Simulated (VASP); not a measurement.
# Ba3Sr (Fm-3m) in VASP: notebook

The runs below take Ba3Sr through single point, with PBEsol+D3(BJ).

Program: VASP 6.6.1. These are calculated values, not measurements. Logs are shortened: lines on timing, memory, paths and dates and some standing lists are left out, and cuts for length are marked.

### 1 The cell of the first run

The structure is cubic, space group Fm-3m (No. 225). The conventional cell has a = 9.607 Å, b = 9.607 Å, c = 9.607 Å, α = 90.00°, β = 90.00°, γ = 90.00°. Within 5.5 Å of Ba (site symmetry -43m) lie 10 Ba at 4.16 to 4.80 Å and 4 Sr at 4.16 Å. Ba (site symmetry m-3m) has 8 Ba at 4.16 Å and 6 Sr at 4.80 Å within 5.5 Å. Sr (site symmetry m-3m) has 14 Ba at 4.16 to 4.80 Å within 5.5 Å.

### 2 Single point, PBEsol+D3(BJ)

Input file INCAR:

```
PREC = Accurate ; ENCUT = 520
EDIFF = 1E-6 ; ISMEAR = -1
SIGMA = 0.15 ; LREAL = F
LASPH = T ; NELM = 60
ALGO = Normal ; ISIF = 2
LWAVE = F ; LCHARG = F
GGA = PS ; IVDW = 12
NBANDS = 28
```

Input file KPOINTS:

```
Automatic mesh
0
Gamma
  4 4 4
```

Input file POSCAR:

```
Ba3Sr
1.0
    0.0000000000      4.8037060159      4.8037060159
    4.8037060159      0.0000000000      4.8037060159
    4.8037060159      4.8037060159      0.0000000000
Ba Sr
3 1
Direct
    0.2500000000      0.2500000000      0.2500000000
    0.7500000000      0.7500000000      0.7500000000
    0.5000000000      0.5000000000      0.5000000000
    0.0000000000      0.0000000000      0.0000000000
```

Potentials or basis: VASP PAW PBE potentials, release 64 (Ba_sv, Sr_sv).

Launch:

```sh
> cat potpaw_PBE.64/Ba_sv/POTCAR potpaw_PBE.64/Sr_sv/POTCAR > POTCAR
> mpirun -np 1 vasp_std > vasp.out
```

OUTCAR:

```text
PREC = Accurate
   ENCUT = 520
   EDIFF = 1E-6
   ISMEAR = -1
   LREAL = F
   LASPH = T
   NELM = 60
   ISIF = 2
   GGA = PS
   IVDW = 12
 IVDW          = 12

 ion  position               nearest neighbor table
   1  0.250  0.250  0.250-   4 4.16   4 4.16   4 4.16   3 4.16   4 4.16   3 4.16   3 4.16   3 4.16

   2  0.750  0.750  0.750-   3 4.16   3 4.16   3 4.16   3 4.16   4 4.16   4 4.16   4 4.16   4 4.16

   3  0.500  0.500  0.500-   1 4.16   1 4.16   1 4.16   1 4.16   2 4.16   2 4.16   2 4.16   2 4.16
                             4 4.80   4 4.80   4 4.80   4 4.80   4 4.80   4 4.80
   4  0.000  0.000  0.000-   2 4.16   2 4.16   2 4.16   1 4.16   2 4.16   1 4.16   1 4.16   1 4.16
                             3 4.80   3 4.80   3 4.80   3 4.80   3 4.80   3 4.80

  LATTYP: Found a face centered cubic cell.
 ALAT       =     9.6074120318

  Lattice vectors:

 A1 = (   0.0000000000,   4.8037060159,   4.8037060159)
 A2 = (   4.8037060159,   0.0000000000,   4.8037060159)
 A3 = (   4.8037060159,   4.8037060159,   0.0000000000)

Analysis of symmetry for initial positions (statically):
=====================================================================
 Subroutine PRICEL returns:
 Original cell was already a primitive cell.

 Routine SETGRP: Setting up the symmetry group for a
 face centered cubic supercell.

 Subroutine GETGRP returns: Found 48 space group operations
 (whereof 48 operations were pure point group operations)
 out of a pool of 48 trial point group operations.

The static configuration has the point symmetry O_h .

Analysis of symmetry for dynamics (positions and initial velocities):
=====================================================================
 Subroutine PRICEL returns:
 Original cell was already a primitive cell.

 Routine SETGRP: Setting up the symmetry group for a
 face centered cubic supercell.

 Subroutine GETGRP returns: Found 48 space group operations
 (whereof 48 operations were pure point group operations)
 out of a pool of 48 trial point group operations.

The dynamic configuration has the point symmetry O_h .

 Subroutine INISYM returns: Found 48 space group operations
 (whereof 48 operations are pure point group operations),
 and found     1 'primitive' translations

----------------------------------------------------------------------------------------

                                     Primitive cell

[... 75 lines left out ...]
   ENCUT  =  520.0 eV  38.22 Ry    6.18 a.u.  12.63 12.63 12.63*2*pi/ulx,y,z
   NELM   =     60;   NELMIN=  2; NELMDL= -5     # of ELM steps
   EDIFF  = 0.1E-05   stopping-criterion for ELM
   LREAL  =      F    real-space projection
   EDIFFG = 0.1E-04   stopping-criterion for IOM
   NSW    =      0    number of steps for IOM
   IBRION =     -1    ionic relax: 0-MD 1-quasi-New 2-CG
   NFREE  =      0    steps in history (QN), initial steepest desc. (CG)
   ISIF   =      2    stress and relaxation
   ISYM   =      2    0-nonsym 1-usesym 2-fastsym
   POTIM  = 0.5000    time-step for ionic-motion
   TEBEG  =    0.0;   TEEND  =   0.0 temperature during run
   PSTRESS=    0.0 pullay stress
   NELECT =      40.0000    total number of electrons
   NUPDOWN=      -1.0000    fix difference up-down
   EMIN   =  10.00;   EMAX   =-10.00  energy-range for DOS
   EFERMI =   0.00;   METHOD = LEGACY
   ISMEAR =    -1;   SIGMA  =   0.15  broadening in eV -4-tet -1-fermi 0-gaus
   EFERMI_NEDOS =   21; number of points for ismear=-14 and -15
   IALGO  =     38    algorithm
   IMIX   =      4    mixing-type and parameters
     AMIX     =   0.40;   BMIX     =  1.00
     AMIX_MAG =   1.60;   BMIX_MAG =  1.00
  volume/ion in A,a.u.               =      55.42       374.02
  Fermi-wavevector in a.u.,A,eV,Ry     =   0.925071  1.748131 11.643273  0.855756
  Thomas-Fermi vector in A             =   2.050886
   LORBIT       =      0    0 simple, 1 ext, 2 COOP (PROOUT), +10 PAW based schemes
   GGA     = PS    functional components
   LHFCALC =     F    Hartree Fock is set to
   AEXX    =    0.0000 exact exchange contribution
   IVDW    =    12    specifies the selected vdW correction
   LEPSILON=     F    determine dielectric tensor
   LRPA    =     F    only Hartree local field effects (RPA)
 non-spin polarized calculation
  energy-cutoff  :      520.00
  volume of cell :      221.70
 maximum number of plane-waves:      5996
 NGX is ok and might be reduce to    54
   NGX = 25   NGY = 25   NGZ = 25

 number of electron      40.0000002 magnetization

 Free energy of the ion-electron system (eV)
  ---------------------------------------------------
  ext. energy  EPLUGINS =         0.00000000
  ---------------------------------------------------
  free energy    TOTEN  =        -8.46857650 eV

  energy without entropy =       -8.05082784  energy(sigma->0) =       -8.25970217

 E-fermi :   1.8493     XC(G=0):  -7.8036

 val. band max:        1.6795642429   @ k =   0.2500   0.2500   0.0000
 cond. band min:       1.8765867399   @ k =  -0.2500   0.2500   0.0000
 fundamental gap:      0.1970224970
 Fermi energy:         1.8493338403

 k-point     1 :       0.0000    0.0000    0.0000
  band No.  band energies     occupation
      1     -34.4906      2.00000
      2     -26.8343      2.00000
      3     -26.7595      2.00000
      4     -26.7391      2.00000
      5     -16.5037      2.00000
      6     -16.5037      2.00000
[... 237 lines left out ...]
     27       3.0616      0.00062
     28       3.2749      0.00015

------------------------ aborting loop because EDIFF is reached ----------------------------------------

 Edisp (eV)   -1.08267

 E8    (eV) :    -0.8477

  FORCE on cell =-STRESS in cart. coord.  units (eV):
  Direction    XX          YY          ZZ          XY          YZ          ZX
  --------------------------------------------------------------------------------------
  -------------------------------------------------------------------------------------
  Total      -0.63403    -0.63403    -0.63403    -0.00000     0.00000     0.00000
  in kB      -4.58207    -4.58207    -4.58207    -0.00000     0.00000     0.00000
  external pressure =       -4.58 kB  Pullay stress =        0.00 kB

 VOLUME and BASIS-vectors are now :
 -----------------------------------------------------------------------------
  energy-cutoff  :      520.00
  volume of cell :      221.70
      direct lattice vectors                 reciprocal lattice vectors
     0.000000000  4.803706016  4.803706016    -0.104086303  0.104086303  0.104086303
     4.803706016  0.000000000  4.803706016     0.104086303 -0.104086303  0.104086303
     4.803706016  4.803706016  0.000000000     0.104086303  0.104086303 -0.104086303

 POSITION                                       TOTAL-FORCE (eV/Angst)
 -----------------------------------------------------------------------------------
      2.40185      2.40185      2.40185         0.000000      0.000000      0.000000
      7.20556      7.20556      7.20556        -0.000000     -0.000000     -0.000000
      4.80371      4.80371      4.80371        -0.000000     -0.000000     -0.000000
      0.00000      0.00000      0.00000        -0.000000     -0.000000     -0.000000
 -----------------------------------------------------------------------------------
    total drift:                                0.000000      0.000000     -0.000000

  FREE ENERGIE OF THE ION-ELECTRON SYSTEM (eV)
  ---------------------------------------------------
  free  energy   TOTEN  =        -9.5512454533 eV

  energy  without entropy=       -9.1334967962  energy(sigma->0) =       -9.34237112
```

OSZICAR:

```text
N       E                     dE             d eps       ncg     rms          rms(c)
DAV:   1     0.306213815270E+03    0.30621E+03   -0.17049E+04   448   0.121E+03
DAV:   2     0.119209144094E+02   -0.29429E+03   -0.28948E+03   664   0.249E+02
DAV:   3    -0.763886743461E+01   -0.19560E+02   -0.19041E+02   616   0.630E+01
DAV:   4    -0.850882162861E+01   -0.86995E+00   -0.86554E+00   740   0.902E+00
DAV:   5    -0.852198765637E+01   -0.13166E-01   -0.13152E-01   576   0.909E-01    0.114E+01
DAV:   6    -0.848222657135E+01    0.39761E-01   -0.67500E-02   572   0.109E+00    0.705E+00
DAV:   7    -0.846887568073E+01    0.13351E-01   -0.12826E-01   620   0.159E+00    0.349E-01
DAV:   8    -0.846857490996E+01    0.30077E-03   -0.13189E-02   560   0.382E-01    0.782E-02
DAV:   9    -0.846856410737E+01    0.10803E-04   -0.29642E-04   540   0.751E-02    0.409E-02
DAV:  10    -0.846857773115E+01   -0.13624E-04   -0.63367E-05   596   0.424E-02    0.158E-02
DAV:  11    -0.846857679519E+01    0.93596E-06   -0.11361E-05   536   0.149E-02    0.525E-03
DAV:  12    -0.846857649982E+01    0.29536E-06   -0.73672E-07   316   0.517E-03
   1 F= -.95512455E+01 E0= -.93423711E+01  d E =-.417749E+00
```

stdout:

```text
POSCAR found type information on POSCAR BaSr
 POSCAR found :  2 types and       4 ions
 scaLAPACK will be used
 -----------------------------------------------------------------------------
|                                                                             |
|                                                                             |
|     You enforced a specific xc type in the INCAR file but a different       |
|     I HOPE YOU KNOW WHAT YOU ARE DOING!                                     |
|                                                                             |
 -----------------------------------------------------------------------------

 LDA part: xc-table for (Slater+PW92), standard interpolation
 POSCAR, INCAR and KPOINTS ok, starting setup
 FFT: planning ... GRIDC
 FFT: planning ... GRID_SOFT
 FFT: planning ... GRID
 WAVECAR not read
 entering main loop
```

Run time: 36 s. Hardware: 1 thread of AMD EPYC 9R45 (Zen 5), shared host; peak memory 0.34 GiB.

What came out:

| Property | Result |
| --- | --- |
| Free energy | -9.5512 eV |
| Pressure | -0.5 GPa |
| Band gap on the k mesh | zero (band 20 reaches 2.14 eV, above the bottom of band 21 at 1.68 eV) |
| Dispersion energy per atom | -0.271 eV |

Caveat: the PAW data sets were made with another functional, which shifts forces and pressure a little; spin-orbit coupling is left out, which moves the levels of the heavy elements; pairwise dispersion overbinds metals, which lowers pressure and volume.

### 3 Single point, PBEsol+D3(BJ)

This run uses another cell than the first one, of 57.94 Å³/atom, 1.045 times its volume.

Input file INCAR:

```
SYSTEM = Ba3Sr
  ALGO = Normal
  EDIFF = 1E-7
  ENCUT = 520
  GGA = PS
  ISIF = 2
  ISMEAR = -1
  IVDW = 12
  LASPH = .True.
  LCHARG = .False.
  LREAL = .False.
  LWAVE = .False.
  NBANDS = 28
  NELM = 100
  PREC = Accurate
  SIGMA = 0.15
```

Input file KPOINTS:

```
k-points
0
Gamma
  4 4 4
  0 0 0
```

Input file POSCAR:

```
Ba3Sr
1.0
    0.0000000000      4.8754136924      4.8754136924
    4.8754136924      0.0000000000      4.8754136924
    4.8754136924      4.8754136924      0.0000000000
Ba Sr
3 1
Direct
    0.2500000000      0.2500000000      0.2500000000
    0.7500000000      0.7500000000      0.7500000000
    0.5000000000      0.5000000000      0.5000000000
    0.0000000000      0.0000000000      0.0000000000
```

Potentials or basis: VASP PAW PBE potentials, release 64 (Ba_sv, Sr_sv).

Launch:

```sh
> cat potpaw_PBE.64/Ba_sv/POTCAR potpaw_PBE.64/Sr_sv/POTCAR > POTCAR
> mpirun -np 1 vasp_std > vasp.out
```

Wall time 44 s (1 thread of AMD EPYC 9R45 (Zen 5), shared host); peak memory 0.37 GiB.

The run converged. Its results:

| Property | Result |
| --- | --- |
| Free energy | -9.5102 eV |
| Pressure | -0.8 GPa |
| Band gap on the k mesh | zero (band 20 reaches 1.97 eV, above the bottom of band 21 at 1.52 eV) |
| Dispersion energy per atom | -0.258 eV |

Levels at points of the mesh, in eV from the Fermi level:
| k point | band 17 | band 18 | band 19 | band 20 | band 21 | band 22 | band 23 | band 24 |
| --- | --- | --- | --- | --- | --- | --- | --- | --- |
| (0.00, 0.00, 0.00) | -3.02 | -0.52 | -0.52 | 0.27 | 0.27 | 0.27 | 0.75 | 0.75 |
| (0.50, 0.00, 0.00) | -1.57 | -1.42 | 0.05 | 0.05 | 0.49 | 0.49 | 0.51 | 0.62 |
| (0.50, 0.50, 0.00) | -1.35 | -1.09 | -0.83 | -0.78 | 0.76 | 0.78 | 0.78 | 0.95 |

Caveat: the PAW data sets were made with another functional, which shifts forces and pressure a little; spin-orbit coupling is left out, which moves the levels of the heavy elements; pairwise dispersion overbinds metals, which lowers pressure and volume.

### 4 Single point, PBEsol+D3(BJ)

This run uses another cell than the first one, of 60.46 Å³/atom, 1.091 times its volume.

Input file INCAR:

```
SYSTEM = Ba3Sr
PREC     = Accurate       ! precision mode
ENCUT    = 520            ! plane-wave cutoff, eV
EDIFF    = 1E-6           ! SCF threshold, eV
ISMEAR   = -1             ! smearing method
SIGMA    = 0.15           ! smearing width, eV
LREAL    = .FALSE.        ! projectors in reciprocal space
LASPH    = .TRUE.         ! aspherical terms in the spheres
NELM     = 80             ! most SCF steps
ALGO     = Normal         ! electronic algorithm
ISIF     = 2              ! what is computed and relaxed
LWAVE    = .FALSE.        ! write WAVECAR
LCHARG   = .FALSE.        ! write CHGCAR
GGA      = PS             ! functional
IVDW     = 12             ! dispersion correction
NBANDS   = 28             ! bands
```

Input file KPOINTS:

```
Automatic mesh
0
G
  4 4 4
  0 0 0
```

Input file POSCAR:

```
Ba3Sr
1.0
    0.0000000000      4.9450718707      4.9450718707
    4.9450718707      0.0000000000      4.9450718707
    4.9450718707      4.9450718707      0.0000000000
Ba Sr
3 1
Direct
    0.2500000000      0.2500000000      0.2500000000
    0.7500000000      0.7500000000      0.7500000000
    0.5000000000      0.5000000000      0.5000000000
    0.0000000000      0.0000000000      0.0000000000
```

Launch:

```sh
> cat potpaw_PBE.64/Ba_sv/POTCAR potpaw_PBE.64/Sr_sv/POTCAR > POTCAR
> mpirun -np 1 vasp_std > vasp.out
```

It took 37 s on 1 thread of AMD EPYC 9R45 (Zen 5), shared host; peak memory 0.35 GiB.

Results (log left out):

```
Free energy                : -9.4471 eV
Pressure                   : -1.2 GPa
Band gap on the k mesh     : zero (band 20 reaches 1.80 eV, above the bottom of band 21 at 1.43 eV)
Dispersion energy per atom : -0.247 eV
```

Levels at points of the mesh, in eV from the Fermi level:
```
           k point  band 18  band 19  band 20  band 21  band 22  band 23
(0.00, 0.00, 0.00)    -0.46    -0.46     0.25     0.25     0.25     0.70
(0.50, 0.00, 0.00)    -1.45     0.05     0.05     0.47     0.47     0.50
(0.50, 0.50, 0.00)    -1.11    -0.81    -0.80     0.78     0.78     0.78
```

Caveat: the PAW data sets were made with another functional, which shifts forces and pressure a little; spin-orbit coupling is left out, which moves the levels of the heavy elements; pairwise dispersion overbinds metals, which lowers pressure and volume.

### 5 Single point, PBEsol+D3(BJ)

This run uses another cell than the first one, of 62.98 Å³/atom, 1.136 times its volume.

Input file INCAR:

```
PREC     = Accurate       # precision mode
ENCUT    = 520            # plane-wave cutoff, eV
EDIFF    = 1E-6           # SCF threshold, eV
ISMEAR   = -1             # smearing method
SIGMA    = 0.15           # smearing width, eV
LREAL    = F              # projectors in reciprocal space
LASPH    = T              # aspherical terms in the spheres
NELM     = 60             # most SCF steps
ALGO     = Normal         # electronic algorithm
ISIF     = 2              # what is computed and relaxed
LWAVE    = F              # write WAVECAR
LCHARG   = F              # write CHGCAR
GGA      = PS             # functional
IVDW     = 12             # dispersion correction
NBANDS   = 28             # bands
```

Input file KPOINTS:

```
regular mesh
0
Gamma
  4 4 4
```

Input file POSCAR:

```
Ba3Sr
1.0
    0.0000000000      5.0128210000      5.0128210000
    5.0128210000      0.0000000000      5.0128210000
    5.0128210000      5.0128210000      0.0000000000
Ba Sr
3 1
Direct
    0.2500000000      0.2500000000      0.2500000000
    0.7500000000      0.7500000000      0.7500000000
    0.5000000000      0.5000000000      0.5000000000
    0.0000000000      0.0000000000      0.0000000000
```

Launch:

```sh
> cat potpaw_PBE.64/Ba_sv/POTCAR potpaw_PBE.64/Sr_sv/POTCAR > POTCAR
> mpirun -np 1 vasp_std > vasp.out
```

It took 37 s on 1 thread of AMD EPYC 9R45 (Zen 5), shared host; peak memory 0.38 GiB.

Results (log left out):

```
Free energy                : -9.3656 eV
Pressure                   : -1.4 GPa
Band gap on the k mesh     : zero (band 20 reaches 1.66 eV, above the bottom of band 21 at 1.34 eV)
Dispersion energy per atom : -0.237 eV
```

Levels at points of the mesh, in eV from the Fermi level:
| k point | band 17 | band 18 | band 19 | band 20 | band 21 | band 22 | band 23 | band 24 |
| --- | --- | --- | --- | --- | --- | --- | --- | --- |
| (0.00, 0.00, 0.00) | -2.96 | -0.41 | -0.41 | 0.23 | 0.23 | 0.23 | 0.66 | 0.66 |
| (0.50, 0.00, 0.00) | -1.61 | -1.47 | 0.05 | 0.05 | 0.46 | 0.46 | 0.48 | 0.58 |
| (0.50, 0.50, 0.00) | -1.34 | -1.14 | -0.81 | -0.78 | 0.78 | 0.78 | 0.79 | 0.88 |

Caveat: the PAW data sets were made with another functional, which shifts forces and pressure a little; spin-orbit coupling is left out, which moves the levels of the heavy elements; pairwise dispersion overbinds metals, which lowers pressure and volume.

### 6 Single point, PBEsol+D3(BJ)

This run uses another cell than the first one, of 65.50 Å³/atom, 1.182 times its volume.

Input file INCAR:

```
PREC = Accurate
ENCUT = 520
EDIFF = 1E-6
ISMEAR = -1
SIGMA = 0.15
LREAL = F
LASPH = T
NELM = 100
ALGO = Normal
ISIF = 2
LWAVE = F
LCHARG = F
GGA = PS
IVDW = 12
NBANDS = 28
```

Input file KPOINTS:

```
Automatic mesh
0
Gamma
  4 4 4
```

Input file POSCAR:

```
Ba3Sr
1.0
    0.0000000000      5.0787867358      5.0787867358
    5.0787867358      0.0000000000      5.0787867358
    5.0787867358      5.0787867358      0.0000000000
Ba Sr
3 1
Direct
    0.2500000000      0.2500000000      0.2500000000
    0.7500000000      0.7500000000      0.7500000000
    0.5000000000      0.5000000000      0.5000000000
    0.0000000000      0.0000000000      0.0000000000
```

Potentials or basis: VASP PAW PBE potentials, release 64 (Ba_sv, Sr_sv).

Launch:

```sh
> cat potpaw_PBE.64/Ba_sv/POTCAR potpaw_PBE.64/Sr_sv/POTCAR > POTCAR
> mpirun -np 1 vasp_std > vasp.out
```

It took 37 s on 1 thread of AMD EPYC 9R45 (Zen 5), shared host; peak memory 0.36 GiB.

The run converged. Its results:

| Item | Value |
| --- | --- |
| Free energy | -9.2686 eV |
| Pressure | -1.7 GPa |
| Band gap on the k mesh | zero (band 20 reaches 1.52 eV, above the bottom of band 21 at 1.26 eV) |
| Dispersion energy per atom | -0.227 eV |

Levels at points of the mesh, in eV from the Fermi level:
```
           k point  band 17  band 18  band 19  band 20  band 21  band 22  band 23  band 24
(0.00, 0.00, 0.00)    -2.93    -0.36    -0.36     0.22     0.22     0.22     0.63     0.63
(0.50, 0.00, 0.00)    -1.62    -1.49     0.05     0.05     0.44     0.44     0.46     0.55
(0.50, 0.50, 0.00)    -1.34    -1.16    -0.82    -0.76     0.78     0.78     0.79     0.80
```

Caveat: the PAW data sets were made with another functional, which shifts forces and pressure a little; spin-orbit coupling is left out, which moves the levels of the heavy elements; pairwise dispersion overbinds metals, which lowers pressure and volume.

### 7 The runs side by side

| cell | gap on the mesh (eV) | pressure (GPa) |
| --- | --- | --- |
| a = 6.793 Å, angles 60.0°, 4 atoms | none | -0.5 |
| a = 6.895 Å, angles 60.0°, 4 atoms | none | -0.8 |
| a = 6.993 Å, angles 60.0°, 4 atoms | none | -1.2 |
| a = 7.089 Å, angles 60.0°, 4 atoms | none | -1.4 |
| a = 7.182 Å, angles 60.0°, 4 atoms | none | -1.7 |

Alike in all rows: task single point; level PBEsol+D3(BJ); potentials or basis VASP PAW PBE potentials, release 64 (Ba_sv, Sr_sv); no spin polarisation; k mesh 4 × 4 × 4; cutoff (eV) 520; smearing fermi-dirac 0.15 eV.

Caveats: the PAW data sets were made with another functional, which shifts forces and pressure a little; spin-orbit coupling is left out, which moves the levels of the heavy elements; pairwise dispersion overbinds metals, which lowers pressure and volume.

Total energies depend on the potentials used, so only differences within one code and one set of settings carry meaning.
